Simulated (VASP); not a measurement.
## A point defect in Mg3Cl2O

Wanted: what a point defect costs in Mg3Cl2O and how the lattice relaxes round it. The cell is invented: other elements were put on sites of a known structure type. It may not be a known or stable phase.

Program: VASP 6.6.1. Level of theory: PBE; plane waves and PAW (Mg, Cl, O). Results are calculated unless marked as measured.

Most raw output is cut from this account.

## Step 1: The host crystal

Symmetry: P-6m2, No. 187, hexagonal system. The conventional cell has a = 4.308 Å, b = 4.308 Å, c = 9.385 Å, α = 90.00°, β = 90.00°, γ = 120.00°. Nearest to Mg lie 3 Mg at 2.49 Å. Mg has 3 O at 2.49 Å nearest. Mg has 3 Mg at 2.49 Å nearest. Nearest to Cl lie 9 Mg at 3.41 to 3.43 Å and 3 O at 3.43 Å. O has 3 Mg at 2.49 Å nearest. Farther neighbours and most contacts between anions are not listed.

As a file:

```cif
data_structure
_symmetry_space_group_name_H-M 'P-6m2'
_symmetry_Int_Tables_number 187
_cell_length_a 4.3083
_cell_length_b 4.3083
_cell_length_c 9.3853
_cell_angle_alpha 90.000
_cell_angle_beta 90.000
_cell_angle_gamma 120.000
_cell_volume 150.86
loop_
_atom_site_label
_atom_site_type_symbol
_atom_site_symmetry_multiplicity
_atom_site_Wyckoff_symbol
_atom_site_fract_x
_atom_site_fract_y
_atom_site_fract_z
_atom_site_occupancy
Mg1 Mg 1 f 0.66667 0.33333 0.50000 1
Mg2 Mg 1 a 0.00000 0.00000 0.00000 1
Mg3 Mg 1 b 0.00000 0.00000 0.50000 1
Cl1 Cl 2 h 0.33333 0.66667 0.25167 1
O1 O 1 e 0.66667 0.33333 0.00000 1
```

## Step 2: Relaxing the host crystal

First cell and atoms are relaxed at a raised cutoff, so that later runs start from this functional's own cell.

The input, INCAR:

```
SYSTEM = Mg3Cl2O
PREC = Accurate
ENCUT = 520
EDIFF = 1E-06
NELM = 120
ISMEAR = 0
SIGMA = 0.05
LREAL = .FALSE.
ALGO = Normal
GGA = PE
NBANDS = 19
LORBIT = 11
LWAVE = .FALSE.
LCHARG = .FALSE.
KPAR = 4
IBRION = 2
NSW = 40
ISIF = 3
EDIFFG = -0.02
POTIM = 0.4
```

The input, POSCAR:

```
Mg3Cl2O
1.0
    4.3082533300      0.0000000000      0.0000000000
   -2.1541266700      3.7310568300      0.0000000000
    0.0000000000      0.0000000000      9.3853087400
Mg Cl O
3 2 1
Direct
    0.6666666700      0.3333333300      0.5000000000
    0.0000000000      0.0000000000      0.0000000000
    0.0000000000      0.0000000000      0.5000000000
    0.3333333300      0.6666666700      0.2516720000
    0.3333333300      0.6666666700      0.7483280000
    0.6666666700      0.3333333300      0.0000000000
```

The input, KPOINTS:

```
Automatic mesh
0
Gamma
5 5 2
0 0 0
```

PAW data sets: Mg, Cl and O (PBE family, release 64).

Launch:

```console
mpirun -np 4 vasp_std
```

Wall time 90 s (4 MPI ranks of AMD EPYC 9R45, shared host); peak memory 1.1 GiB; 5.9 min of CPU time.

The gap is read on the k-mesh alone, so it is an upper bound where the band edges lie off the mesh. The gap is under twice the smearing width, so the edge states are partly filled and the run can't tell a small gap from a semimetal. After so large a change of volume the plane waves of the start cell no longer fit, so the final stress carries a basis-set error. The run keeps the 12 symmetry operations of its start, so it cannot find a distortion of lower symmetry.

The steps of the relaxation:

```csv
step,energy less that of the first step (eV),largest force (eV/Å),pressure (GPa),volume (Å³)
1,0.0000,0.7444,-3.70,150.86
2,-0.2528,0.7130,-2.62,140.93
3,-0.4590,0.5480,0.17,126.25
4,-0.4637,0.4919,0.97,123.29
5,-0.5110,0.3483,0.80,123.63
6,-0.5377,0.0688,0.55,124.23
7,-0.5389,0.1119,0.59,124.14
8,-0.5494,0.1302,0.12,126.20
9,-0.5528,0.1853,-0.98,131.98
10,-0.5557,0.1614,-0.56,129.65
11,-0.5632,0.1602,-0.50,129.93
12,-0.5809,0.1567,-0.30,130.76
13,-0.5946,0.1537,0.20,132.24
14,-0.6029,0.0970,0.12,133.88
15,-0.6086,0.0015,0.05,136.51
```

```csv
"conventional cell, symmetrised",before,after,change
a (Å),4.308,4.113,-4.5 %
b (Å),4.308,4.113,-4.5 %
c (Å),9.385,9.319,-0.7 %
volume (Å³/atom),25.14,22.75,-9.5 %
```

The atoms that moved most (Å, as changes of fractional coordinates times the final cell):

```csv
atom,dx,dy,dz,length
Cl4,0.000,0.000,0.434,0.434
Cl5,0.000,0.000,-0.434,0.434
```

The relaxed structure:

```
Mg Cl O
1.0
     4.11261    0.00000    0.00000
    -2.05631    3.56163    0.00000
     0.00000    0.00000    9.31943
Mg Cl O
3 2 1
Cartesian
  2.0563 1.1872 4.6597
  0.0000 0.0000 0.0000
  0.0000 0.0000 4.6597
  0.0000 2.3744 2.7795
  0.0000 2.3744 6.5399
  2.0563 1.1872 0.0000
```

A gap read on the k-mesh alone can miss the band edges.

Numbers from this step:

| Quantity | Value |
| --- | --- |
| electronic cycles | 163 |
| electrons | 26 |
| free energy (TOTEN) | -15.52 eV |
| energy at zero smearing | -15.51 eV |
| Fermi energy | 1.709 eV |
| labelled metallic, from the levels on this mesh | no |
| gap on the k-mesh | 0.07470 eV |
| least direct gap on the k-mesh | 0.07470 eV |

The run ended after 15 ionic steps, 0.609 eV below its first step, once forces and stress met EDIFFG = -0.02.

## Step 3: Relax the host again, on a new basis

The volume changed by more than 5 %, so the plane waves of the start no longer fit; a second relaxation removes that error.

Changes to INCAR since step 2:

```diff
@@ -16,3 +16,3 @@
 IBRION = 2
-NSW = 40
+NSW = 30
 ISIF = 3
```

The input, POSCAR:

```
Mg3Cl2O
1.0
    4.1126136317      0.0000000003      0.0000000000
   -2.0563068204      3.5616278811      0.0000000000
    0.0000000000      0.0000000000      9.3194299397
Mg Cl O
3 2 1
Direct
    0.6666666700      0.3333333300      0.5000000000
    0.0000000000      0.0000000000      0.0000000000
    0.0000000000      0.0000000000      0.5000000000
    0.3333333300      0.6666666700      0.2982467291
    0.3333333300      0.6666666700      0.7017532709
    0.6666666700      0.3333333300      0.0000000000
```

KPOINTS is that of step 2.

Launch:

```console
mpirun -np 4 vasp_std
```

The job ended after 10 s (4 MPI ranks; peak memory 0.99 GiB; 39 s of CPU time).

Little changed from the start: no atom moved by 0.005 Å and no cell edge by 0.1 %.

This step gave:

```
electronic cycles              : 18
free energy (TOTEN)            : -15.51 eV
gap on the k-mesh              : 0.0746 eV
least direct gap on the k-mesh : 0.0746 eV
```

The start already met the threshold, so nothing moved.

## Step 4: The supercell without the defect

System of this step: Mg3Cl2O. It takes space group P-6m2 (No. 187, hexagonal). Conventional cell: a = 4.113 Å, b = 4.113 Å, c = 9.319 Å, α = 90.00°, β = 90.00°, γ = 120.00°. Nearest to Mg lie 3 Mg at 2.37 Å and 6 Cl at 3.03 Å. Mg has 3 O at 2.37 Å nearest. Mg has 3 Mg at 2.37 Å and 6 Cl at 3.03 Å nearest. Nearest to Cl lie 6 Mg at 3.03 Å. Nearest to O lie 3 Mg at 2.37 Å. Farther neighbours and most contacts between anions are not listed.

The same cell, mesh and cutoff without the defect give the energy to subtract and, in a gapped host, the band edges to count from, so that most errors cancel.

The input, INCAR:

```
SYSTEM = Mg3Cl2O
PREC = Normal
ENCUT = 400
EDIFF = 1E-05
NELM = 120
ISMEAR = 1
SIGMA = 0.2
LREAL = Auto
ALGO = Fast
GGA = PE
NBANDS = 76
LORBIT = 11
LWAVE = .FALSE.
LCHARG = .FALSE.
KPAR = 2
NCORE = 2
```

The input, POSCAR:

```
Mg3Cl2O
1.0
    8.2252272634      0.0000000006      0.0000000000
   -4.1126136408      7.1232557622      0.0000000000
    0.0000000000      0.0000000000      9.3194299397
Mg Cl O
12 8 4
Direct
    0.3333333350      0.1666666650      0.5000000000
    0.3333333350      0.6666666650      0.5000000000
    0.8333333350      0.1666666650      0.5000000000
    0.8333333350      0.6666666650      0.5000000000
    0.0000000000      0.0000000000      0.0000000000
    0.0000000000      0.5000000000      0.0000000000
    0.5000000000      0.0000000000      0.0000000000
    0.5000000000      0.5000000000      0.0000000000
    0.0000000000      0.0000000000      0.5000000000
    0.0000000000      0.5000000000      0.5000000000
    0.5000000000      0.0000000000      0.5000000000
    0.5000000000      0.5000000000      0.5000000000
    0.1666666650      0.3333333350      0.2982467291
    0.1666666650      0.8333333350      0.2982467291
    0.6666666650      0.3333333350      0.2982467291
    0.6666666650      0.8333333350      0.2982467291
    0.1666666650      0.3333333350      0.7017532709
    0.1666666650      0.8333333350      0.7017532709
    0.6666666650      0.3333333350      0.7017532709
    0.6666666650      0.8333333350      0.7017532709
    0.3333333350      0.1666666650      0.0000000000
    0.3333333350      0.6666666650      0.0000000000
    0.8333333350      0.1666666650      0.0000000000
    0.8333333350      0.6666666650      0.0000000000
```

The input, KPOINTS:

```
Automatic mesh
0
Gamma
3 3 3
0 0 0
```

Launch:

```console
mpirun -np 4 vasp_std
```

It took 19 s on 4 MPI ranks; peak memory 0.84 GiB.

The run has no spin, yet a partly filled p shell of the light anion may carry a moment. The k-mesh is coarse for a metal.

This step gave:

```
electrons                                       : 104
free energy (TOTEN)                             : -62.1234 eV
energy at zero smearing                         : -62.1403 eV
Fermi energy                                    : 1.618 eV
labelled metallic, from the levels on this mesh : yes
```

The host is treated as a metal, as its relaxation found a gap under 0.3 eV or none, and only the neutral defect is run.

## Step 5: The defect cell

This step: PBE; plane waves and PAW (Mg, Cl, O, N) (VASP 6.6.1).

System of this step: Mg12NCl8O4. The cell holds 25 atoms: 12 Mg, 8 Cl, 4 O and 1 N. Cell: a = 8.225 Å, b = 8.225 Å, c = 9.319 Å, α = 90.0°, β = 90.0°, γ = 120.0°. It derives from Mg3Cl2O. Nearest the centre at fractional (0.167, 0.333, 0.042): N25 at 0.00 Å, Cl13 at 2.39 Å, O21 at 2.41 Å, Mg8 at 2.41 Å, Mg5 at 2.41 Å, O23 at 2.41 Å, O22 at 2.41 Å, Mg6 at 2.41 Å.

The host is treated as a metal, since its gap is under 0.3 eV or closed. The run keeps 6 symmetry operations, which cuts the number of k-points but bars distortions that break them. The atoms relax at the host's fixed cell.

The input, INCAR:

```
SYSTEM = Mg12NCl8O4
PREC = Normal
ENCUT = 400
EDIFF = 1E-05
NELM = 120
ISMEAR = 1
SIGMA = 0.2
LREAL = Auto
ALGO = Fast
GGA = PE
LORBIT = 11
LWAVE = False
LCHARG = .TRUE.
KPAR = 4
IBRION = 2
NSW = 50
ISIF = 2
EDIFFG = -0.03
POTIM = 0.4
MAXMIX = 40
ISYM = 2
```

The input, POSCAR:

```
Mg12NCl8O4
1.0
    8.2252272634      0.0000000006      0.0000000000
   -4.1126136408      7.1232557622      0.0000000000
    0.0000000000      0.0000000000      9.3194299397
Mg Cl O N
12 8 4 1
Direct
    0.3333333400      0.1666666600      0.5000000000
    0.3333333400      0.6666666700      0.5000000000
    0.8333333400      0.1666666600      0.5000000000
    0.8333333400      0.6666666700      0.5000000000
    0.0000000000      0.0000000000      0.0000000000
    0.0000000000      0.5000000000      0.0000000000
    0.5000000000      0.0000000000      0.0000000000
    0.5000000000      0.5000000000      0.0000000000
    0.0000000000      0.0000000000      0.5000000000
    0.0000000000      0.5000000000      0.5000000000
    0.5000000000      0.0000000000      0.5000000000
    0.5000000000      0.5000000000      0.5000000000
    0.1666666600      0.3333333400      0.2982467300
    0.1666666600      0.8333333400      0.2982467300
    0.6666666700      0.3333333400      0.2982467300
    0.6666666700      0.8333333400      0.2982467300
    0.1666666600      0.3333333400      0.7017532700
    0.1666666600      0.8333333400      0.7017532700
    0.6666666700      0.3333333400      0.7017532700
    0.6666666700      0.8333333400      0.7017532700
    0.3333333400      0.1666666600      0.0000000000
    0.3333333400      0.6666666700      0.0000000000
    0.8333333400      0.1666666600      0.0000000000
    0.8333333400      0.6666666700      0.0000000000
    0.1666666700      0.3333333300      0.0416666700
```

KPOINTS is that of step 4.

Potentials, in the order of the species: Mg, Cl, O and N (PBE family, release 64).

Launch:

```console
mpirun -np 4 vasp_std
```

Run time: 14 min. Hardware: 4 MPI ranks; peak memory 1.5 GiB.

The relaxation used up its NSW steps before the forces met EDIFFG.

## Step 6: Results

```
result : none
```

The session ends without its result: «relax the defect» used up its steps.

[Lines on the potential files, build, host, timing and source positions are cut from VASP's logs without a mark.]

[Logs are printed without paths, hosts, clocks, repeated set-up lines and the standing remarks that a program may print on its own settings, such as how far it seeks lower states.]

[Hosts, paths, dates, database ids (printed as entryN), source tags and the programs' standing remarks are cut or masked in the printed files.]

[In band tables of VASP the shares of atoms and orbitals are scaled to a sum of 1 inside the atoms' spheres.]

[Runs that stopped without an error message from VASP are left out.]
